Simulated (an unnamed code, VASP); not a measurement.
**SiC: VASP beside the unnamed code**

One calculation is typed for both programs; each brings its own data sets and cutoff. How far apart do they land? The cell comes out of the VASP series on this material, whose earlier steps may have relaxed, scaled or displaced it; both programs get it as it stands.

Calculated with the unnamed code; plane waves, with VASP 6.6.1 beside it; band structure at LDA, spin-orbit coupling, single point at LDA, spin-orbit coupling and band structure at LDA.

### 1. Starting point

It takes space group F-43m (No. 216, cubic). The conventional cell has a = 4.358 Å, b = 4.358 Å, c = 4.358 Å, α = 90.00°, β = 90.00°, γ = 90.00°. Nearest to Si lie 4 C at 1.89 Å. Nearest to C lie 4 Si at 1.89 Å. Farther neighbours are not listed.

Coordinates:

```cif
data_structure
_symmetry_space_group_name_H-M 'F-43m'
_symmetry_Int_Tables_number 216
_cell_length_a 4.3580
_cell_length_b 4.3580
_cell_length_c 4.3580
_cell_angle_alpha 90.000
_cell_angle_beta 90.000
_cell_angle_gamma 90.000
_cell_volume 82.77
loop_
_atom_site_label
_atom_site_type_symbol
_atom_site_symmetry_multiplicity
_atom_site_Wyckoff_symbol
_atom_site_fract_x
_atom_site_fract_y
_atom_site_fract_z
_atom_site_occupancy
Si1 Si 4 a 0.00000 0.00000 0.00000 1
C1 C 4 d 0.25000 0.25000 0.75000 1
```

### 2. VASP: band structure, LDA, spin-orbit coupling

The same path points are solved in both programs, so levels can be compared one by one.

Lines of VASP's logs that name or quote its potential files are left out.

INCAR

```
SYSTEM = SiC
PREC = Accurate
ENCUT = 520
EDIFF = 1E-06
NELM = 100
ISMEAR = 0
SIGMA = 0.02
LREAL = .FALSE.
ALGO = Normal
GGA = CA
LNONCOLLINEAR = .TRUE.
MAGMOM = 0 0 0 0 0 0
NBANDS = 20
GGA_COMPAT = .FALSE.
LASPH = .TRUE.
LSORBIT = .TRUE.
LORBIT = 11
LWAVE = .FALSE.
LCHARG = .FALSE.
KPAR = 4
ISIF = 2
```

POSCAR

```
SiC
1.0
    0.0000000000      2.1790000000      2.1790000000
    2.1790000000      0.0000000000      2.1790000000
    2.1790000000      2.1790000000      0.0000000000
Si C
1 1
Direct
    0.0000000000      0.0000000000      0.0000000000
    0.2500000000      0.2500000000      0.2500000000
```

KPOINTS

```
Automatic mesh
0
Gamma
10 10 10
0 0 0
```

KPOINTS_OPT

```
Line mode
16
Line-mode
Reciprocal
  0.00000000   0.00000000   0.00000000 GAMMA
  0.50000000   0.00000000   0.50000000 X

  0.50000000   0.00000000   0.50000000 X
  0.50000000   0.25000000   0.75000000 W

  0.50000000   0.25000000   0.75000000 W
  0.37500000   0.37500000   0.75000000 K

  0.37500000   0.37500000   0.75000000 K
  0.00000000   0.00000000   0.00000000 GAMMA

  0.00000000   0.00000000   0.00000000 GAMMA
  0.50000000   0.50000000   0.50000000 L

  0.50000000   0.50000000   0.50000000 L
  0.62500000   0.25000000   0.62500000 U

  0.62500000   0.25000000   0.62500000 U
  0.50000000   0.25000000   0.75000000 W

  0.50000000   0.25000000   0.75000000 W
  0.50000000   0.50000000   0.50000000 L

  0.50000000   0.50000000   0.50000000 L
  0.37500000   0.37500000   0.75000000 K

  0.62500000   0.25000000   0.62500000 U
  0.50000000   0.00000000   0.50000000 X
```

The projector-augmented-wave data sets are Si and C (LDA family, release 64).

Launch:

```
$ mpirun -np 4 vasp_ncl
```

Numbers of over 12 decimals in the logs are rounded to 6 here.

What it wrote:

```text
[banner, memory and clock lines left out]
running    4 mpi-ranks, on    1 nodes
 distrk:  each k-point on    1 cores,    4 groups
 distr:  one band on    1 cores,    1 groups

 POSCAR found type information on POSCAR SiC
 POSCAR found :  2 types and       2 ions
 LDA part: xc-table for (Slater(with rela. corr.)+CA(PZ))
 , standard interpolation
 POSCAR, INCAR and KPOINTS ok, starting setup
 FFT: planning ... GRIDC
 FFT: planning ... GRID_SOFT
 FFT: planning ... GRID
 WAVECAR not read
 entering main loop
       N       E                     dE             d eps       ncg     rms          rms(c)
DAV:   1     0.826320993996E+01    0.82632E+01   -0.34380E+03  2928   0.700E+02
DAV:   2    -0.175453664573E+02   -0.25809E+02   -0.23877E+02  3956   0.140E+02
DAV:   3    -0.186653513193E+02   -0.11200E+01   -0.11100E+01  3588   0.237E+01
DAV:   4    -0.186724364166E+02   -0.70851E-02   -0.70833E-02  3416   0.236E+00
DAV:   5    -0.186724862731E+02   -0.49856E-04   -0.49856E-04  3336   0.190E-01    0.906E+00
DAV:   6    -0.167099468418E+02    0.19625E+01   -0.24145E+00  3112   0.131E+01    0.403E+00
DAV:   7    -0.166610552507E+02    0.48892E-01   -0.48622E-01  3468   0.514E+00    0.179E+00
DAV:   8    -0.166398405474E+02    0.21215E-01   -0.29375E-02  3096   0.128E+00    0.279E-01
DAV:   9    -0.166380485249E+02    0.17920E-02   -0.25271E-03  3524   0.451E-01    0.100E-01
DAV:  10    -0.166380996294E+02   -0.51105E-04   -0.49172E-04  3176   0.151E-01    0.654E-02
DAV:  11    -0.166380994531E+02    0.17637E-06   -0.51272E-06  3288   0.199E-02
   1 F= -.16638099E+02 E0= -.16638099E+02  d E =-.184976E-23  mag=    -0.0000     0.0000     0.0000
 Start KPOINTS_OPT (optional k-point list driver)
k-point batch [1-73\160]
       N       E                     dE             ncg
DAV:   1     0.327253772450E+04   -0.14319E+05     2928
DAV:   2     0.148736482890E+04   -0.17852E+04     4084
DAV:   3     0.141339455055E+04   -0.73970E+02     3520
DAV:   4     0.141293666182E+04   -0.45789E+00     3360
DAV:   5     0.141293331731E+04   -0.33445E-02     3352
DAV:   6     0.141293328193E+04   -0.35388E-04     3404
DAV:   7     0.141293328155E+04   -0.37690E-06     2780
[...]
k-point batch [147-160\160]
       N       E                     dE             ncg
DAV:   1     0.210432816228E+05   -0.45710E+04      568
DAV:   2     0.207366667444E+05   -0.30661E+03      780
DAV:   3     0.207267182985E+05   -0.99484E+01      664
DAV:   4     0.207266689354E+05   -0.49363E-01      708
DAV:   5     0.207266685986E+05   -0.33687E-03      672
DAV:   6     0.207266685954E+05   -0.31672E-05      708
DAV:   7     0.207266685954E+05   -0.29377E-07      560
```

OUTCAR, selected parts (step 2):

```text
ion  position               nearest neighbor table
   1  0.000  0.000  0.000-   2 1.89   2 1.89   2 1.89   2 1.89
   2  0.250  0.250  0.250-   1 1.89   1 1.89   1 1.89   1 1.89

  LATTYP: Found a face centered cubic cell.
 ALAT       =     4.3580000000

 Subroutine GETGRP returns: Found 24 space group operations
 (whereof 24 operations were pure point group operations)

The static configuration has the point symmetry T_d .

 Found     73 irreducible k-points:

   k-points           NKPTS =     73   k-points in BZ     NKDIM =     73   number of bands    NBANDS=     20

   dimension x,y,z NGX =    24 NGY =   24 NGZ =   24
   dimension x,y,z NGXF=    48 NGYF=   48 NGZF=   48

   ENCUT  =  520.0 eV  38.22 Ry    6.18 a.u.   5.73  5.73  5.73*2*pi/ulx,y,z

   NELECT =       8.0000    total number of electrons

 k-points in reciprocal lattice and weights: Automatic mesh
   0.00000000  0.00000000  0.00000000       0.001
   0.10000000  0.00000000  0.00000000       0.004
  -0.10000000  0.00000000  0.00000000       0.004
   0.20000000  0.00000000  0.00000000       0.004
  -0.20000000  0.00000000  0.00000000       0.004
   0.30000000  0.00000000  0.00000000       0.004
  -0.30000000  0.00000000  0.00000000       0.004
   0.40000000  0.00000000  0.00000000       0.004
  -0.40000000  0.00000000  0.00000000       0.004
[...]
-0.30000000  0.40000000  0.20000000       0.024
  -0.30000000  0.50000000  0.20000000       0.012

 average (electrostatic) potential at core
       1 -81.9341       2 -49.0269

 E-fermi :   8.1999

 k-point     1 :       0.0000    0.0000    0.0000
  band No.  band energies     occupation
    ...
      4       8.0527      1.00000
      5       8.0673      1.00000
      6       8.0673      1.00000
      7       8.0673      1.00000
      8       8.0673      1.00000
      9      14.3539      0.00000
     10      14.3539      0.00000
     11      15.2101      0.00000
     12      15.2101      0.00000
     13      15.2747      0.00000
    ...

 k-point     2 :       0.1000    0.0000    0.0000
  band No.  band energies     occupation
    ...
      4       7.0641      1.00000
      5       7.9226      1.00000
      6       7.9226      1.00000
      7       7.9333      1.00000
      8       7.9333      1.00000
      9      14.5607      0.00000
     10      14.5607      0.00000
     11      15.4694      0.00000
     12      15.4694      0.00000
     13      15.5164      0.00000
    ...

 k-point     3 :      -0.1000    0.0000    0.0000
  band No.  band energies     occupation
    ...
      4       7.0641      1.00000
      5       7.9226      1.00000
      6       7.9226      1.00000
      7       7.9333      1.00000
      8       7.9333      1.00000
      9      14.5607      0.00000
     10      14.5607      0.00000
     11      15.4694      0.00000
     12      15.4694      0.00000
     13      15.5164      0.00000
    ...

  Total       -0.5245656     -0.5245656     -0.5245656      0.0000000      0.0000000      0.0000000
  in kB      -40.6170814    -40.6170814    -40.6170814      0.0000000      0.0000000      0.0000000
  external PRESSURE =     -40.6170814 kB  Pullay stress =       0.0000000 kB

  energy-cutoff  :      520.00
  volume of cell :       20.69
      direct lattice vectors                 reciprocal lattice vectors
     0.000000000  2.179000000  2.179000000    -0.229463056  0.229463056  0.229463056
     2.179000000  0.000000000  2.179000000     0.229463056 -0.229463056  0.229463056
     2.179000000  2.179000000  0.000000000     0.229463056  0.229463056 -0.229463056

 POSITION                                       TOTAL-FORCE (eV/Angst)
 -----------------------------------------------------------------------------------
      0.00000      0.00000      0.00000        -0.000000     -0.000000     -0.000000
      1.08950      1.08950      1.08950         0.000000      0.000000      0.000000
 -----------------------------------------------------------------------------------
    total drift:                                0.000000      0.000000      0.000000

  FREE ENERGIE OF THE ION-ELECTRON SYSTEM (eV)
  ---------------------------------------------------
  free  energy   TOTEN  =       -16.6380994531 eV

  energy  without entropy=      -16.6380994531  energy(sigma->0) =      -16.63809945

 Spin-Orbit-Coupling matrix elements
 Ion:    1  E_soc:     -0.0002907
 Ion:    2  E_soc:     -0.0000182

 total charge
# of ion       s       p       d       tot
------------------------------------------
    1        0.713   0.983   0.000   1.696
    2        0.828   1.710   0.000   2.538
--------------------------------------------------
tot          1.541   2.692   0.000   4.233

 magnetization (x)
# of ion       s       p       d       tot
------------------------------------------
    1        0.000   0.000   0.000   0.000
    2        0.000   0.000   0.000   0.000
--------------------------------------------------
tot          0.000   0.000   0.000   0.000

 magnetization (y)
# of ion       s       p       d       tot
------------------------------------------
    1        0.000   0.000   0.000   0.000
    2        0.000   0.000   0.000   0.000
--------------------------------------------------
tot          0.000   0.000   0.000   0.000

 magnetization (z)
# of ion       s       p       d       tot
------------------------------------------
    1        0.000   0.000   0.000   0.000
    2        0.000   0.000   0.000   0.000
--------------------------------------------------
tot          0.000   0.000   0.000   0.000

[... 3 further parts left out ...]
```

The run ends at a pressure of -4.06 GPa.

### 3. The unnamed code: band structure, LDA, spin-orbit coupling

The unnamed code runs on its fully relativistic PAW (standard-fr) files.

The same cell, functional (in two slightly different forms), mesh and smearing now go to the unnamed code, which takes its cutoff from its data sets.

input.yaml

```yaml
crystal:
  lattice:
    - [0.0, 2.179, 2.179]
    - [2.179, 0.0, 2.179]
    - [2.179, 2.179, 0.0]
  atoms:
    - { symbol: Si, position: [0.0, 0.0, 0.0] }
    - { symbol: C, position: [0.25, 0.25, 0.25] }
hamiltonian:
  xc: lda
  pseudopotentials: { kind: paw_fr }
magnetization:
  noncollinear: true
  spin_orbit: true
kpoints:
  mp_grid: { grid: [10, 10, 10] }
  band_path:
    path:
      - [0.0, 0.0, 0.0]
      - [0.16667, 0.0, 0.16667]
      - [0.33333, 0.0, 0.33333]
      - [0.5, 0.0, 0.5]
      - [0.5, 0.08333, 0.58333]
      - [0.5, 0.18333, 0.68333]
      - [0.5, 0.25, 0.75]
      - [0.45, 0.3, 0.75]
      - [0.40833, 0.34167, 0.75]
      - [0.35, 0.35, 0.7]
      - [0.225, 0.225, 0.45]
      - [0.075, 0.075, 0.15]
      - [0.03333, 0.03333, 0.03333]
      - [0.23333, 0.23333, 0.23333]
      - [0.4, 0.4, 0.4]
      - [0.51667, 0.46667, 0.51667]
      - [0.55833, 0.38333, 0.55833]
      - [0.60833, 0.28333, 0.60833]
      - [0.60833, 0.25, 0.64167]
      - [0.55833, 0.25, 0.69167]
      - [0.51667, 0.25, 0.73333]
      - [0.5, 0.3, 0.7]
      - [0.5, 0.38333, 0.61667]
      - [0.5, 0.48333, 0.51667]
      - [0.475, 0.475, 0.55]
      - [0.425, 0.425, 0.65]
      - [0.38333, 0.38333, 0.73333]
      - [0.59167, 0.18333, 0.59167]
      - [0.55, 0.1, 0.55]
      - [0.5, 0.0, 0.5]
    npoints: 1
scf:
  occupations: { method: gaussian, width: 0.02 }
  n_extra_bands: 14
output:
  forces: true
  stress: true
  eigenvalues: true
  write_density: true
  write_potential: true
  elf: true
  volumetric_format: npy
```

Launch:

```
$ dft run input.yaml --threads 2 --pin off --max-ram 4608MiB --backend cpu --events-out ev --progress --plain --runs-dir out
```

What it wrote:

```text
scf.n_extra_bands = 14 over 8 filled bands (N_el = 8.0): the run solves 22 bands
Engine: dft, aarch64-unknown-linux-gnu
Pseudopotentials: kind: paw_fr
Pseudopotential: Si, paw_fr, valence charge 4, recommended cutoff 420 eV (normal), Si.paw#standard-fr
Pseudopotential: C, paw_fr, valence charge 4, recommended cutoff 420 eV (normal), C.paw#standard-fr
Functional definition: SPW92
  exchange = slater_x
  correlation = pw_c
non-collinear run that drives no moment, with spin-orbit: no starting moment large enough to seed its density (crystal.atoms[].spin), no starting occupations that ask for one, no magnetisation constraint and no magnetic field, so the semilocal B_xc is pinned to zero
Crystal: 2 atoms, lattice volume = 20.692 Å³
Basis set: ecut = 420 eV, 411 PW (Γ)
Bands: 22, of which v1, the nominal top of the filled ones, is band 8 counted from 1 (7 counted from 0)
Symmetry: 24 space group operations + 24 with time reversal
Magnetic group: BNS 216.75 (UNI 1577), of the structure as read, at distance tolerance 2.7e-5 Å
k-points: 47 of 1000 (time reversal used)
Projection manifold: j_resolved (fully-relativistic pseudo-atomic orbitals)
Non-local potential: Si, projectors of the file, l = 0: 2, l = 1: 4, l = 2: 4
Non-local potential: C, projectors of the file, l = 0: 2, l = 1: 4, l = 2: 2
PAW form: soft (Blöchl's): semilocal exchange-correlation on the pseudo side does not see the compensation charge
PAW frozen core: Si, regenerated for the run's functional, and the local potential with it (the file was generated under x = pbe(κ = 0.804, μ = 0.219515), c = pbe(β = 0.066725))
PAW frozen core: C, regenerated for the run's functional, and the local potential with it (the file was generated under x = pbe(κ = 0.804, μ = 0.219515), c = pbe(β = 0.066725))
PAW one-centre angular grid: Si, 110 points (default); XC on 64 Gauss nodes
PAW one-centre angular grid: C, 110 points (default); XC on 64 Gauss nodes
Initial density: superposition of atomic densities (chi_scale 0.1, normalization cell, long waves kept (reshape's long-wave potential 0.00 eV rms))
Initial wavefunctions: pseudopotential atomic-orbital guess
Functional: x = slater, c = lda
SCF iter   1: F=—  HF=-853.698965 eV  |F-HF|=—  |Δ(HF+E_count)|=         —  Δρ=1.39e-1  dr2=4.81e0  dr2_m=0.00e0 (ungated)  ethr=3.10e-3  |M|=0.00e0 ∫|m|=0.00e0 μB  |m|>n=0.0e0 m-floor=0.0e0 τ_xc=0.0e0  β_m=0.30  ⟨swp⟩=5.3  Hψ=7401  notcnv=0  defer=152
preconditioner: auto → none  [insulator: Δε(μ)=3.306 eV  Ē_g=18.227 eV  σ=0.020 eV  W_gap=1.00  n_scr=0 (ndim 8)  ℏωp=23.1 eV  f_vac=0.000  D(μ)=0.00/eV (n_scr^D=0)  ε∞_Penn≈2.6]
SCF iter   2: F=—  HF=-852.345994 eV  |F-HF|=—  |Δ(HF+E_count)|=    1.35e0  Δρ=5.19e-2  dr2=5.38e-1  dr2_m=0.00e0 (ungated)  ethr=3.10e-3  |M|=0.00e0 ∫|m|=0.00e0 μB  |m|>n=0.0e0 m-floor=0.0e0 τ_xc=0.0e0  β_m=0.37  ⟨swp⟩=2.3  Hψ=2077  notcnv=0  defer=346
SCF iter   3: F=—  HF=-852.206731 eV  |F-HF|=—  |Δ(HF+E_count)|=   1.39e-1  Δρ=2.23e-2  dr2=5.33e-2  dr2_m=0.00e0 (ungated)  ethr=3.10e-3  |M|=0.00e0 ∫|m|=0.00e0 μB  |m|>n=0.0e0 m-floor=0.0e0 τ_xc=0.0e0  β_m=0.58  ⟨swp⟩=2.2  Hψ=1324  notcnv=0  defer=346
SCF iter   4: F=—  HF=-852.197063 eV  |F-HF|=—  |Δ(HF+E_count)|=   9.67e-3  Δρ=1.69e-3  dr2=2.88e-4  dr2_m=0.00e0 (ungated)  ethr=6.67e-4  |M|=0.00e0 ∫|m|=0.00e0 μB  |m|>n=0.0e0 m-floor=0.0e0 τ_xc=0.0e0  β_m=0.78  ⟨swp⟩=2.7  Hψ=1365  notcnv=0  defer=346
SCF iter   5: F=—  HF=-852.197097 eV  |F-HF|=—  |Δ(HF+E_count)|=   3.37e-5  Δρ=1.70e-4  dr2=1.99e-6  dr2_m=0.00e0 (ungated)  ethr=3.60e-6  |M|=0.00e0 ∫|m|=0.00e0 μB  |m|>n=0.0e0 m-floor=0.0e0 τ_xc=0.0e0  β_m=0.78  ⟨swp⟩=2.3  Hψ=1082  notcnv=0  defer=346
SCF iter   6: F=—  HF=-852.197099 eV  |F-HF|=—  |Δ(HF+E_count)|=   2.50e-6  Δρ=3.28e-5  dr2=5.43e-8  dr2_m=0.00e0 (ungated)  ethr=1.25e-9  |M|=0.00e0 ∫|m|=0.00e0 μB  |m|>n=0.0e0 m-floor=0.0e0 τ_xc=0.0e0  β_m=0.88  ⟨swp⟩=14.6  Hψ=8023  notcnv=0
SCF iter   7: F=-852.197099 eV  HF=-852.197099 eV  |F-HF|=3.91e-11  |Δ(HF+E_count)|=   5.23e-8  Δρ=7.24e-7  dr2=5.69e-11  dr2_m=0.00e0 (ungated)  ethr=6.79e-10  |M|=0.00e0 ∫|m|=0.00e0 μB  |m|>n=0.0e0 m-floor=0.0e0 τ_xc=0.0e0  ⟨swp⟩=5.3  Hψ=3450  notcnv=0
SCF 1 converged in 7 iterations: F = -852.197099 eV  dr2 = 5.69e-11
  greatest PAW one-centre occupation: 0.637 electrons in one spin orbital (limit 2), on the C atom at site 1 (counted from 0), in its partial waves of l = 0
NSCF: frozen V_eff on 30 k-points
SCF converged after 7 iterations
Magnetization: |M| = 0.0000 μB,  M = (+0.0000, +0.0000, +0.0000) μB
Absolute magnetization: 0.0000 μB (∫|m|)
  site 0: m = (+0.0000, +0.0000, +0.0000) μB, |m| = 0.0000 μB  (R = 0.78 Å)
  site 1: m = (+0.0000, +0.0000, +0.0000) μB, |m| = 0.0000 μB  (R = 0.78 Å)
Free energy (F): -852.197099 eV
Harris-Foulkes:  -852.197099 eV  (|F-HF|=3.91e-11)
Internal energy: -852.197099 eV  (E = F + TS)
E sigma→0 (E₀):  -852.197099 eV
Fermi energy:    9.904877 eV
--- Per-component energies (eV) ---
  E_band       = 27.043465
  E_kinetic    = 135.700037
  E_local      = -106.258511  (includes V_loc(G=0)·N_el)
  E_nonlocal   = 53.914148
  E_hartree    = 31.770492
  E_xc         = -104.700681
  E_vxc        = -109.364044  (∫ρ·V_xc dr)
  E_paw        = -577.986064  (= ΣΔE_a)
  E_vpaw       = -10.489097  (= ΣTr[D̂ρ^β])
  E_aug_tail   = 0.000012  (compensation charges beyond the density's cutoff)
  E_ewald      = -284.783780
  E_core_change = 0.147248  (= ΣΔE_core)
  E_smearing   = -0.000000  (= −TS)
  E_closure    = 0.000000  (closes the sum)
  Σ components = -852.197099   (vs F -852.197099, Δ=0.00e0)
--- Forces (eV/Å), atoms counted from 1 ---
  atom   1  Si     0.00000000    -0.00000000     0.00000000
  atom   2  C     -0.00000000     0.00000000    -0.00000000
  max |Σ_I F_I| component: 9.25e-17 eV/Å
--- Stress (GPa, compression-positive) ---
       -4.424753      -0.000000      -0.000000
       -0.000000      -4.424753       0.000000
        0.000000       0.000000      -4.424753
  P = ⅓ Tr σ = -4.4248 GPa (-44.248 kbar)
--- Band table (eV; the first three rows and the last of 47) ---
  k-point 0: bands = [... 4 lower, 9.2488, 9.2488, 9.2488, 9.2488, 15.5111, 15.5111, 16.3999, 16.3999, ... 10 higher]
  k-point 1: bands = [... 4 lower, 9.1042, 9.1042, 9.1148, 9.1149, 15.7286, 15.7286, 16.6582, 16.6582, ... 10 higher]
  k-point 2: bands = [... 4 lower, 8.7950, 8.7950, 8.8077, 8.8078, 15.3975, 15.3975, 17.0261, 17.0261, ... 10 higher]
  k-point 46: bands = [... 4 lower, 4.4207, 4.4232, 4.6429, 4.6590, 13.8652, 13.8673, 17.1701, 17.1717, ... 10 higher]
```

Wall time 3.7 s (2 threads of Arm Neoverse V2, shared host); peak memory 0.34 GiB.

(Continued in part 2 of 2.)

[Lines on the potential files, build, host, timing and source positions are cut from VASP's logs without a mark.]

[Logs are printed without paths, hosts, clocks, repeated set-up lines and the standing remarks that a program may print on its own settings, such as how far it seeks lower states.]

[Hosts, paths, dates, database ids (printed as entryN), source tags and the programs' standing remarks are cut or masked in the printed files.]
